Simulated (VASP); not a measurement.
# Hf2Zr3 in VASP: convergence with SIGMA

Aim: find how far SIGMA must go before the results for Hf2Zr3 settle, at PBE. This setting moves, with any that are tied to it; all else stays.

All numbers are computed with VASP 6.6.1; they aren't measurements. Logs are shortened: lines on timing, memory, paths and dates and some standing lists are left out, and cuts for length are marked.

**1. The structure**

The cell holds a slab with vacuum, 5 atoms: a = 3.219 Å, b = 3.219 Å, c = 25.200 Å, α = 90.00°, β = 90.00°, γ = 120.00°.

**2. With SIGMA 0.3 eV**

Input file INCAR:

```
SYSTEM = Hf2Zr3
  PREC = Accurate
  ENCUT = 520
  EDIFF = 1E-6
  ISMEAR = -1
  SIGMA = 0.3
  LREAL = .FALSE.
  LASPH = .TRUE.
  NELM = 100
  ALGO = Fast
  ISIF = 2
  LWAVE = .FALSE.
  LCHARG = .FALSE.
  GGA = PE
  NBANDS = 36
```

Input file KPOINTS:

```
regular mesh
0
G
  10 10 1
  0 0 0
```

Input file POSCAR:

```
Hf2Zr3
1.0
    3.2188335234      0.0000000000      0.0000000000
   -1.6094167617      2.7875916018      0.0000000000
    0.0000000000      0.0000000000     25.2001790372
Zr Hf
3 2
Direct
    0.0000000000      0.0000000000      0.2976169332
    0.0000000000      0.0000000000      0.5000000000
    0.0000000000      0.0000000000      0.7023830668
    0.3333333300      0.6666666600      0.3988084666
    0.3333333300      0.6666666600      0.6011915334
```

Potentials or basis: VASP PAW PBE potentials, release 64 (Zr_sv, Hf_pv).

Started as:

```sh
$ cat potpaw_PBE.64/Zr_sv/POTCAR potpaw_PBE.64/Hf_pv/POTCAR > POTCAR
$ mpirun -np 1 vasp_std > vasp.out
```

OUTCAR:

```text
SYSTEM = Hf2Zr3
   PREC = Accurate
   ENCUT = 520
   EDIFF = 1E-6
   ISMEAR = -1
   LREAL = .FALSE.
   LASPH = .TRUE.
   NELM = 100
   ISIF = 2
   GGA = PE

 Found     14 irreducible k-points:

 Following reciprocal coordinates:
            Coordinates               Weight
  0.000000  0.000000  0.000000      1.000000
  0.100000  0.000000  0.000000      6.000000
  0.200000  0.000000  0.000000      6.000000
  0.300000 -0.000000  0.000000      6.000000
  0.400000  0.000000  0.000000      6.000000
  0.500000  0.000000  0.000000      3.000000
   k-points           NKPTS =     14   k-points in BZ     NKDIM =     14   number of bands    NBANDS=     36
   number of dos      NEDOS =    301   number of ions     NIONS =      5
   total plane-waves  NPLWV = 110592
   dimension x,y,z NGX =    24 NGY =   24 NGZ =  192
   dimension x,y,z NGXF=    48 NGYF=   48 NGZF=  384
   ions per type =               3   2
   NGX,Y,Z   is equivalent  to a cutoff of  12.40, 12.40, 12.67 a.u.
   NGXF,Y,Z  is equivalent  to a cutoff of  24.79, 24.79, 25.33 a.u.
 SYSTEM =  Hf2Zr3
   PREC   = accura    normal or accurate (medium, high low for compatibility)
   ISTART =      0    job   : 0-new  1-cont  2-samecut
   ICHARG =      2    charge: 1-file 2-atom 10-const
   ISPIN  =      1    spin polarized calculation?
   LNONCOLLINEAR =      F non collinear calculations
   LSORBIT =      F    spin-orbit coupling
   LASPH  =      T    aspherical Exc in radial PAW
   ENCUT  =  520.0 eV  38.22 Ry    6.18 a.u.   5.98  5.98 46.86*2*pi/ulx,y,z
   NELM   =    100;   NELMIN=  2; NELMDL= -5     # of ELM steps
   EDIFF  = 0.1E-05   stopping-criterion for ELM
   LREAL  =      F    real-space projection
   EDIFFG = 0.1E-04   stopping-criterion for IOM
   NSW    =      0    number of steps for IOM
   IBRION =     -1    ionic relax: 0-MD 1-quasi-New 2-CG
   NFREE  =      0    steps in history (QN), initial steepest desc. (CG)
   ISIF   =      2    stress and relaxation
   ISYM   =      2    0-nonsym 1-usesym 2-fastsym
   POTIM  = 0.5000    time-step for ionic-motion
   TEBEG  =    0.0;   TEEND  =   0.0 temperature during run
   PSTRESS=    0.0 pullay stress
   NELECT =      56.0000    total number of electrons
   NUPDOWN=      -1.0000    fix difference up-down
   EMIN   =  10.00;   EMAX   =-10.00  energy-range for DOS
   EFERMI =   0.00;   METHOD = LEGACY
   ISMEAR =    -1;   SIGMA  =   0.30  broadening in eV -4-tet -1-fermi 0-gaus
   EFERMI_NEDOS =   21; number of points for ismear=-14 and -15
   IALGO  =     68    algorithm
   IMIX   =      4    mixing-type and parameters
     AMIX     =   0.40;   BMIX     =  1.00
     AMIX_MAG =   1.60;   BMIX_MAG =  1.00
  volume/ion in A,a.u.               =      45.22       305.18
  Fermi-wavevector in a.u.,A,eV,Ry     =   1.028080  1.942790 14.380668  1.056949
  Thomas-Fermi vector in A             =   2.162058
   LORBIT       =      0    0 simple, 1 ext, 2 COOP (PROOUT), +10 PAW based schemes
   GGA     = PE    functional components
   LHFCALC =     F    Hartree Fock is set to
   AEXX    =    0.0000 exact exchange contribution
   IVDW    =     0    specifies the selected vdW correction
   LEPSILON=     F    determine dielectric tensor
   LRPA    =     F    only Hartree local field effects (RPA)
 non-spin polarized calculation
 RMM-DIIS sequential band-by-band and
  energy-cutoff  :      520.00
  volume of cell :      226.12
 maximum number of plane-waves:      6150
 NGX is ok and might be reduce to    24
   NGX = 11   NGY = 11   NGZ = 93

 number of electron      56.0000003 magnetization

 Free energy of the ion-electron system (eV)
  ---------------------------------------------------
  ext. energy  EPLUGINS =         0.00000000
  ---------------------------------------------------
  free energy    TOTEN  =       -44.65493339 eV

  energy without entropy =      -42.46929626  energy(sigma->0) =      -43.56211482

 E-fermi :   1.7714     XC(G=0):  -6.4733

 val. band max:        1.7648738558   @ k =   0.4000   0.2000   0.0000
 cond. band min:       1.8125177755   @ k =   0.1000   0.1000   0.0000
 fundamental gap:      0.0476439197
 Fermi energy:         1.7713554168

 k-point     1 :       0.0000    0.0000    0.0000
  band No.  band energies     occupation
      1     -47.1475      2.00000
      2     -47.1475      2.00000
      3     -46.7808      2.00000
      4     -28.8164      2.00000
      5     -28.7944      2.00000
      6     -28.4653      2.00000
[... 28 lines left out ...]
     35       2.9533      0.03817
     36       3.0924      0.02417

 k-point     2 :       0.1000    0.0000    0.0000
  band No.  band energies     occupation
      1     -47.1393      2.00000
      2     -47.1393      2.00000
      3     -46.7723      2.00000
      4     -28.8067      2.00000
      5     -28.7872      2.00000
      6     -28.5178      2.00000
[... 28 lines left out ...]
     35       3.0929      0.02413
     36       3.1811      0.01804

 k-point     3 :       0.2000    0.0000    0.0000
  band No.  band energies     occupation
      1     -47.1176      2.00000
      2     -47.1176      2.00000
      3     -46.7501      2.00000
      4     -28.7814      2.00000
      5     -28.7685      2.00000
      6     -28.6537      2.00000
[... 28 lines left out ...]
     35       3.3928      0.00895
     36       3.5944      0.00458

 k-point     4 :       0.3000   -0.0000    0.0000
  band No.  band energies     occupation
      1     -47.0906      2.00000
      2     -47.0906      2.00000
      3     -46.7225      2.00000
      4     -28.8173      2.00000
      5     -28.8130      2.00000
      6     -28.7496      2.00000
[... 28 lines left out ...]
     35       3.5592      0.00515
     36       4.1052      0.00084

 k-point     5 :       0.4000    0.0000    0.0000
  band No.  band energies     occupation
      1     -47.0686      2.00000
      2     -47.0686      2.00000
      3     -46.7001      2.00000
      4     -28.9456      2.00000
      5     -28.9402      2.00000
      6     -28.7268      2.00000
[... 28 lines left out ...]
     35       3.4267      0.00800
     36       4.1634      0.00069

 k-point     6 :       0.5000    0.0000    0.0000
  band No.  band energies     occupation
      1     -47.0602      2.00000
      2     -47.0602      2.00000
      3     -46.6914      2.00000
      4     -28.9939      2.00000
      5     -28.9880      2.00000
      6     -28.7198      2.00000
[... 28 lines left out ...]
     35       3.5467      0.00537
     36       4.1508      0.00072

 [... further k-points ...]
[... 5 lines left out ...]
  --------------------------------------------------------------------------------------
  -------------------------------------------------------------------------------------
  Total       -1.3913828     -1.3913828     -0.1090397      0.0000000      0.0000000      0.0000000
  in kB       -9.8588424     -9.8588424     -0.7726164      0.0000000      0.0000000      0.0000000
  external PRESSURE =      -6.8301004 kB  Pullay stress =       0.0000000 kB

 VOLUME and BASIS-vectors are now :
 -----------------------------------------------------------------------------
  energy-cutoff  :      520.00
  volume of cell :      226.12
      direct lattice vectors                 reciprocal lattice vectors
     3.218833523  0.000000000  0.000000000     0.310671550  0.179366303  0.000000000
    -1.609416762  2.787591602  0.000000000     0.000000000  0.358732606  0.000000000
     0.000000000  0.000000000 25.200179037     0.000000000  0.000000000  0.039682258

 POSITION                                       TOTAL-FORCE (eV/Angst)
 -----------------------------------------------------------------------------------
      0.00000      0.00000      7.50000        -0.000000      0.000000      0.236640
      0.00000      0.00000     12.60009        -0.000000      0.000000      0.000000
      0.00000      0.00000     17.70018        -0.000000      0.000000     -0.236640
      0.00000      1.85839     10.05004        -0.000000     -0.000000     -0.457892
      0.00000      1.85839     15.15013         0.000000     -0.000000      0.457892
 -----------------------------------------------------------------------------------
    total drift:                               -0.000000      0.000010     -0.000000

  FREE ENERGIE OF THE ION-ELECTRON SYSTEM (eV)
  ---------------------------------------------------
  free  energy   TOTEN  =       -44.6549333851 eV

  energy  without entropy=      -42.4692962569  energy(sigma->0) =      -43.56211482
```

It took 6.8 min on 1 thread of Intel Xeon Platinum 8375C at 2.90GHz (Ice Lake), shared host; peak memory 0.39 GiB.

Results:

```yaml
Free_energy: -44.6549 eV
Largest_force: 0.458 eV/Å
Band_gap_on_the_k_mesh: none (metal or under the smearing width)
```

**3. With SIGMA 0.2 eV**

Changes to INCAR since step 2:

```diff
@@ -5,3 +5,3 @@
   ISMEAR = -1
-  SIGMA = 0.3
+  SIGMA = 0.2
   LREAL = .FALSE.
```

KPOINTS is that of step 2.

POSCAR is that of step 2.

Potentials or basis: VASP PAW PBE potentials, release 64 (Zr_sv, Hf_pv).

Started as:

```sh
$ cat potpaw_PBE.64/Zr_sv/POTCAR potpaw_PBE.64/Hf_pv/POTCAR > POTCAR
$ mpirun -np 1 vasp_std > vasp.out
```

Wall time 6.5 min (1 thread of Intel Xeon Platinum 8375C at 2.90GHz (Ice Lake), shared host); peak memory 0.39 GiB.

Results:

- Free energy: -44.0432 eV
- Largest force: 0.553 eV/Å
- Band gap on the k mesh: none (metal or under the smearing width)

**4. With SIGMA 0.15 eV**

Changes to INCAR since step 3:

```diff
@@ -5,3 +5,3 @@
   ISMEAR = -1
-  SIGMA = 0.2
+  SIGMA = 0.15
   LREAL = .FALSE.
```

KPOINTS is that of step 3.

POSCAR is that of step 3.

Started as:

```sh
$ cat potpaw_PBE.64/Zr_sv/POTCAR potpaw_PBE.64/Hf_pv/POTCAR > POTCAR
$ mpirun -np 1 vasp_std > vasp.out
```

It took 5.7 min on 1 thread of Intel Xeon Platinum 8375C at 2.90GHz (Ice Lake), shared host; peak memory 0.38 GiB.

What came out:

```yaml
Free_energy: -43.8262 eV
Largest_force: 0.610 eV/Å
Band_gap_on_the_k_mesh: none (metal or under the smearing width)
```

**5. With SIGMA 0.1 eV**

Changes to INCAR since step 4:

```diff
@@ -5,3 +5,3 @@
   ISMEAR = -1
-  SIGMA = 0.15
+  SIGMA = 0.1
   LREAL = .FALSE.
```

KPOINTS is that of step 4.

POSCAR is that of step 4.

Started as:

```sh
$ cat potpaw_PBE.64/Zr_sv/POTCAR potpaw_PBE.64/Hf_pv/POTCAR > POTCAR
$ mpirun -np 1 vasp_std > vasp.out
```

Run time: 5.4 min. Hardware: 1 thread of Intel Xeon Platinum 8375C at 2.90GHz (Ice Lake), shared host; peak memory 0.38 GiB.

Results:

| Quantity | Value |
| --- | --- |
| Free energy | -43.6686 eV |
| Largest force | 0.671 eV/Å |
| Band gap on the k mesh | none (metal or under the smearing width) |

**6. With SIGMA 0.05 eV**

Changes to INCAR since step 5:

```diff
@@ -5,3 +5,3 @@
   ISMEAR = -1
-  SIGMA = 0.1
+  SIGMA = 0.05
   LREAL = .FALSE.
```

KPOINTS is that of step 5.

POSCAR is that of step 5.

Potentials or basis: VASP PAW PBE potentials, release 64 (Zr_sv, Hf_pv).

Started as:

```sh
$ cat potpaw_PBE.64/Zr_sv/POTCAR potpaw_PBE.64/Hf_pv/POTCAR > POTCAR
$ mpirun -np 1 vasp_std > vasp.out
```

It took 5.5 min on 1 thread of Intel Xeon Platinum 8375C at 2.90GHz (Ice Lake), shared host; peak memory 0.38 GiB.

What came out:

| Quantity | Value |
| --- | --- |
| Free energy | -43.5716 eV |
| Largest force | 0.728 eV/Å |
| Band gap on the k mesh | none (metal or under the smearing width) |

**7. With SIGMA 0.02 eV**

Changes to INCAR since step 6:

```diff
@@ -5,3 +5,3 @@
   ISMEAR = -1
-  SIGMA = 0.05
+  SIGMA = 0.02
   LREAL = .FALSE.
```

KPOINTS is that of step 6.

POSCAR is that of step 6.

Started as:

```sh
$ cat potpaw_PBE.64/Zr_sv/POTCAR potpaw_PBE.64/Hf_pv/POTCAR > POTCAR
$ mpirun -np 1 vasp_std > vasp.out
```

Wall time 5.5 min (1 thread of Intel Xeon Platinum 8375C at 2.90GHz (Ice Lake), shared host); peak memory 0.38 GiB.

Results:

- Free energy: -43.5439 eV
- Largest force: 0.736 eV/Å
- Band gap on the k mesh: none (metal or under the smearing width)

**8. With SIGMA 0.01 eV**

Changes to INCAR since step 7:

```diff
@@ -5,3 +5,3 @@
   ISMEAR = -1
-  SIGMA = 0.02
+  SIGMA = 0.01
   LREAL = .FALSE.
```

KPOINTS is that of step 7.

POSCAR is that of step 7.

Started as:

```sh
$ cat potpaw_PBE.64/Zr_sv/POTCAR potpaw_PBE.64/Hf_pv/POTCAR > POTCAR
$ mpirun -np 1 vasp_std > vasp.out
```

Run time: 5.1 min. Hardware: 1 thread of Intel Xeon Platinum 8375C at 2.90GHz (Ice Lake), shared host; peak memory 0.38 GiB.

It converged, with:

| Quantity | Value |
| --- | --- |
| Free energy | -43.5399 eV |
| Largest force | 0.729 eV/Å |
| Band gap on the k mesh | none (metal or under the smearing width) |

**9. Summary**

```tsv
SIGMA	energy less the tightest run, at zero smearing (meV/atom)	largest force (eV/Å)	SCF cycles	CPU time (s)	peak memory (GiB)
0.3 eV	-4.74	0.458	74	400	0.39
0.2 eV	-2.29	0.553	49	390	0.39
0.15 eV	-1.37	0.610	37	340	0.38
0.1 eV	-0.47	0.671	35	330	0.38
0.05 eV	-0.07	0.728	35	330	0.38
0.02 eV	-0.04	0.736	35	330	0.38
0.01 eV	0.00	0.729	34	310	0.38
```

Against the tightest run, the energy stays within 1 meV/atom from 0.1 eV on. Not settled before the last step: the largest force (to 0.005 eV/Å). Narrower smearing needs a denser k mesh, so at a fixed mesh the narrowest width isn't the most accurate. The tightest run that finished is the yardstick and may itself not be fully converged.
